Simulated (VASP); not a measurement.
# A VASP study of VO2 (PBEsol + U): structure first, properties next, part 6 of 14

What structure does VO2 take at this level, and what are its properties? The start is a cell from a database of measured crystal structures.

VASP 6.6.1, plane waves and PAW; the level of theory is named at each step.

So far, gap on the k-mesh (eV): step 2 (magnetic order: ferromagnetic) 1.48; step 3 (magnetic order: antiferromagnetic within the cell) 1.76; step 6 (magnetic order: antiferromagnetic, q = (1/2, 1/2, 0)) 1.57.

The database entry behind the starting cell differs from later determinations by our own check (a about 0.6 % short), so it need not match the best structure at ambient conditions.

### Step 8. First try

This step: PBEsol, DFT+U (V d 5 eV), spin-polarised from a ferromagnetic start; plane waves and PAW (V_sv, O) (VASP 6.6.1).

System of this step: VO2. The structure is tetragonal, space group P4_2/mnm (No. 136). Conventional cell: a = 4.530 Å, b = 4.530 Å, c = 2.869 Å, α = 90.00°, β = 90.00°, γ = 90.00°. Nearest to V lie 6 O at 1.90 to 1.95 Å. Nearest to O lie 3 V at 1.90 to 1.95 Å. Farther neighbours and most contacts between anions are not listed.

This run is made with a changed input; what comes of it follows.

INCAR reads:

```
SYSTEM = VO2
PREC = Accurate
ENCUT = 520
EDIFF = 1E-06
NELM = 71
ISMEAR = 0
SIGMA = 0.05
LREAL = .FALSE.
ALGO = Normal
GGA = PS
NBANDS = 36
ISPIN = 2
MAGMOM = 1.07 1.07 -0.05 -0.05 -0.05 -0.05
LDAU = .TRUE.
LDAUTYPE = 2
LDAUL = 2 -1
LDAUU = 5 0
LDAUJ = 0 0
LDAUPRINT = 1
LASPH = .TRUE.
LMAXMIX = 4
LORBIT = 11
LWAVE = .FALSE.
LCHARG = .FALSE.
KPAR = 8
IBRION = 2
NSW = 2
ISIF = 3
EDIFFG = -0.01
```

POSCAR reads:

```
VO2
1.0
    4.5300000000      0.0000000000      0.0000000000
    0.0000000000      4.5300000000      0.0000000000
    0.0000000000      0.0000000000      2.8690000000
V O
2 4
Direct
    0.0000000000      0.0000000000      0.0000000000
    0.5000000000      0.5000000000      0.5000000000
    0.3050000000      0.3050000000      0.0000000000
    0.1950000000      0.8050000000      0.5000000000
    0.6950000000      0.6950000000      0.0000000000
    0.8050000000      0.1950000000      0.5000000000
```

KPOINTS reads:

```
Automatic mesh
0
Gamma
5 5 8
0 0 0
```

The projector-augmented-wave data sets are V_sv and O (PBE family, release 64).

The run is started by

```bash
> mpirun -np 8 vasp_std
```

Output:

```text
[... set-up lines as in an earlier step ...]
 entering main loop
       N       E                     dE             d eps       ncg     rms          rms(c)
DAV:   1     0.635696427851E+03    0.63570E+03   -0.27044E+04  4336   0.151E+03
DAV:   2    -0.973383806472E+01   -0.64543E+03   -0.60586E+03  4580   0.478E+02
DAV:   3    -0.614773517407E+02   -0.51744E+02   -0.50937E+02  4816   0.144E+02
DAV:   4    -0.623257441966E+02   -0.84839E+00   -0.84661E+00  4792   0.191E+01
[...]
DAV:  15    -0.462480327073E+02   -0.79599E-05   -0.68886E-05  4584   0.714E-02    0.256E-02
DAV:  16    -0.462480383693E+02   -0.56620E-05   -0.59784E-06  4308   0.281E-02    0.103E-02
DAV:  17    -0.462480390040E+02   -0.63478E-06   -0.14423E-06  2892   0.907E-03
   1 F= -.46248039E+02 E0= -.46248039E+02  d E =-.462480E+02  mag=     2.0000
[...]
N       E                     dE             d eps       ncg     rms          rms(c)
DAV:   1    -0.507820054265E+02   -0.45340E+01   -0.18761E+02  4356   0.121E+02    0.229E+01
DAV:   2    -0.486969864260E+02    0.20850E+01   -0.20839E+01  4324   0.534E+01    0.127E+01
DAV:   3    -0.464972725579E+02    0.21997E+01   -0.32256E+00  4984   0.187E+01    0.624E+00
DAV:   4    -0.463502824533E+02    0.14699E+00   -0.15582E+00  4476   0.740E+00    0.243E+00
[...]
DAV:  11    -0.462841735495E+02   -0.61980E-05   -0.10350E-05  4748   0.275E-02    0.120E-02
DAV:  12    -0.462841748896E+02   -0.13401E-05   -0.36402E-06  3696   0.167E-02    0.444E-03
DAV:  13    -0.462841748270E+02    0.62617E-07   -0.58112E-07  2440   0.571E-03
   2 F= -.46284175E+02 E0= -.46284175E+02  d E =-.361358E-01  mag=     2.0000
 trial-energy change:   -0.036136  1 .order   -0.103362   -0.824096    0.617371
 step:   0.5018(harm=  0.5717)  dis= 0.01579  next Energy=   -46.446293 (dE=-0.198E+00)
```

Wall time 49 s (8 MPI ranks of AMD EPYC 7R43, shared host); peak memory 2 GiB.

From OUTCAR (step 8):

```text
atom =   1  type =  1  l = 2

 onsite density matrix

spin component  1

  0.5291  0.0000  0.2556  0.0000 -0.0000
  0.0000  0.2036  0.0000 -0.0726  0.0000
  0.2556  0.0000  0.7763  0.0000  0.0000
  0.0000 -0.0726  0.0000  0.2036  0.0000
 -0.0000  0.0000  0.0000  0.0000  0.1633

spin component  2

  0.2163  0.0000 -0.1111  0.0000  0.0000
  0.0000  0.1688  0.0000 -0.0729  0.0000
 -0.1111  0.0000  0.1177  0.0000  0.0000
  0.0000 -0.0729  0.0000  0.1688  0.0000
  0.0000  0.0000  0.0000  0.0000  0.1109

 occupancies and eigenvectors

  o =  0.0455  v =  0.0000  0.0000  0.0000  0.0000  0.0000 -0.5453 -0.0000 -0.8382  0.0000  0.0000      0.0000  0.0000  0.0000  0.0000  0.0000  0.0000  0.0000  0.0000  0.0000  0.0000
  o =  0.0960  v =  0.0000  0.0000  0.0000  0.0000  0.0000  0.0000  0.7071  0.0000  0.7071 -0.0000      0.0000  0.0000  0.0000  0.0000  0.0000  0.0000  0.0000  0.0000  0.0000  0.0000
  o =  0.1109  v =  0.0000  0.0000  0.0000  0.0000  0.0000 -0.0000  0.0000 -0.0000  0.0000 -1.0000      0.0000  0.0000  0.0000  0.0000  0.0000  0.0000  0.0000  0.0000  0.0000  0.0000
  o =  0.1309  v =  0.0000 -0.7071  0.0000 -0.7071  0.0000  0.0000  0.0000  0.0000  0.0000  0.0000      0.0000  0.0000  0.0000  0.0000  0.0000  0.0000  0.0000  0.0000  0.0000  0.0000
  o =  0.1633  v =  0.0000  0.0000 -0.0000  0.0000  1.0000  0.0000  0.0000  0.0000  0.0000  0.0000      0.0000  0.0000  0.0000  0.0000  0.0000  0.0000  0.0000  0.0000  0.0000  0.0000
  o =  0.2417  v =  0.0000  0.0000  0.0000  0.0000  0.0000  0.0000 -0.7071  0.0000  0.7071  0.0000      0.0000  0.0000  0.0000  0.0000  0.0000  0.0000  0.0000  0.0000  0.0000  0.0000
  o =  0.2762  v =  0.0000 -0.7071  0.0000  0.7071  0.0000  0.0000  0.0000  0.0000  0.0000  0.0000      0.0000  0.0000  0.0000  0.0000  0.0000  0.0000  0.0000  0.0000  0.0000  0.0000
  o =  0.2885  v =  0.0000  0.0000  0.0000  0.0000  0.0000 -0.8382 -0.0000  0.5453  0.0000  0.0000      0.0000  0.0000  0.0000  0.0000  0.0000  0.0000  0.0000  0.0000  0.0000  0.0000
  o =  0.3688  v = -0.8471  0.0000  0.5314  0.0000  0.0000  0.0000  0.0000  0.0000  0.0000  0.0000      0.0000  0.0000  0.0000  0.0000  0.0000  0.0000  0.0000  0.0000  0.0000  0.0000
  o =  0.9367  v = -0.5314 -0.0000 -0.8471  0.0000 -0.0000  0.0000  0.0000  0.0000  0.0000  0.0000      0.0000  0.0000  0.0000  0.0000  0.0000  0.0000  0.0000  0.0000  0.0000  0.0000

atom =   2  type =  1  l = 2

 onsite density matrix

spin component  1

  0.5291  0.0000 -0.2556  0.0000  0.0000
  0.0000  0.2036  0.0000  0.0726  0.0000
 -0.2556  0.0000  0.7763  0.0000  0.0000
  0.0000  0.0726  0.0000  0.2036  0.0000
  0.0000  0.0000  0.0000  0.0000  0.1633

spin component  2

  0.2163  0.0000  0.1111  0.0000  0.0000
  0.0000  0.1688  0.0000  0.0729  0.0000
  0.1111  0.0000  0.1177  0.0000  0.0000
  0.0000  0.0729  0.0000  0.1688  0.0000
  0.0000  0.0000  0.0000  0.0000  0.1109

[...]
o =  0.2885  v =  0.0000  0.0000  0.0000  0.0000  0.0000 -0.8382  0.0000 -0.5453  0.0000 -0.0000      0.0000  0.0000  0.0000  0.0000  0.0000  0.0000  0.0000  0.0000  0.0000  0.0000
  o =  0.3688  v = -0.8471  0.0000 -0.5314  0.0000  0.0000  0.0000  0.0000  0.0000  0.0000  0.0000      0.0000  0.0000  0.0000  0.0000  0.0000  0.0000  0.0000  0.0000  0.0000  0.0000
  o =  0.9367  v = -0.5314  0.0000  0.8471  0.0000 -0.0000  0.0000  0.0000  0.0000  0.0000  0.0000      0.0000  0.0000  0.0000  0.0000  0.0000  0.0000  0.0000  0.0000  0.0000  0.0000

 spin component 1
 k-point     1 :       0.0000    0.0000    0.0000
  band No.  band energies     occupation
    ...
     22       2.3837      1.00000
     23       3.4314      1.00000
     24       3.8122      1.00000
     25       3.8122      1.00000
     26       4.3892      1.00000
     27       5.5793      0.00000
     28       5.7525      0.00000
     29       5.7525      0.00000
     30       6.2839      0.00000
     31       7.5914      0.00000
    ...

 k-point     2 :       0.2000    0.0000    0.0000
  band No.  band energies     occupation
    ...
     22       2.5896      1.00000
     23       3.1129      1.00000
     24       3.2387      1.00000
     25       3.6145      1.00000
     26       4.2269      1.00000
     27       5.8631      0.00000
     28       5.9198      0.00000
     29       6.0242      0.00000
     30       6.7681      0.00000
     31       7.4179      0.00000
    ...

  Total       -5.7946971     -5.7946971     -6.0236878     -0.0000000      0.0000000      0.0000000
  in kB     -143.5926303   -143.5926303   -149.2670209     -0.0000000      0.0000000      0.0000000
  external PRESSURE =    -145.4840938 kB  Pullay stress =       0.0000000 kB

 POSITION                                       TOTAL-FORCE (eV/Angst)
 -----------------------------------------------------------------------------------
      0.00000      0.00000      0.00000         0.000000      0.000000      0.000000
      2.29407      2.29407      1.53570         0.000000      0.000000      0.000000
      1.36752      1.36752      0.00000         0.173537      0.173537     -0.000000
      0.92656      3.66159      1.53570        -0.173537      0.173537     -0.000000
      3.22063      3.22063      0.00000        -0.173537     -0.173537      0.000000
      3.66159      0.92656      1.53570         0.173537     -0.173537      0.000000
 -----------------------------------------------------------------------------------
    total drift:                                0.000000      0.000000      0.000000

  FREE ENERGIE OF THE ION-ELECTRON SYSTEM (eV)
  ---------------------------------------------------
  free  energy   TOTEN  =       -46.2841748270 eV

  energy  without entropy=      -46.2841748270  energy(sigma->0) =      -46.28417483

 magnetization (x)
# of ion       s       p       d       tot
------------------------------------------
    1        0.014   0.012   1.091   1.117
    2        0.014   0.012   1.091   1.117
    3       -0.003  -0.068   0.000  -0.070
    4       -0.003  -0.068   0.000  -0.070
    5       -0.003  -0.068   0.000  -0.070
    6       -0.003  -0.068   0.000  -0.070
--------------------------------------------------
tot          0.017  -0.246   2.181   1.952

[... 7 parts as in an earlier step ...]

[... 17 further parts left out ...]
[key lines of the parts left out:]
E-fermi :   4.5973
```

The relaxation used up its NSW steps before forces and stress met EDIFFG.

The fault in the input: too few ionic steps (NSW = "2"). Raise NSW.

(Continued in part 7 of 14.)

[Lines on the potential files, build, host, timing and source positions are cut from VASP's logs without a mark.]

[Logs are printed without paths, hosts, clocks, repeated set-up lines and the standing remarks that a program may print on its own settings, such as how far it seeks lower states.]

[Hosts, paths, dates, database ids (printed as entryN), source tags and the programs' standing remarks are cut or masked in the printed files.]

[A measured line is paired with the nearest computed mode of its activity, which favours agreement.]

[In band tables of VASP the shares of atoms and orbitals are scaled to a sum of 1 inside the atoms' spheres.]
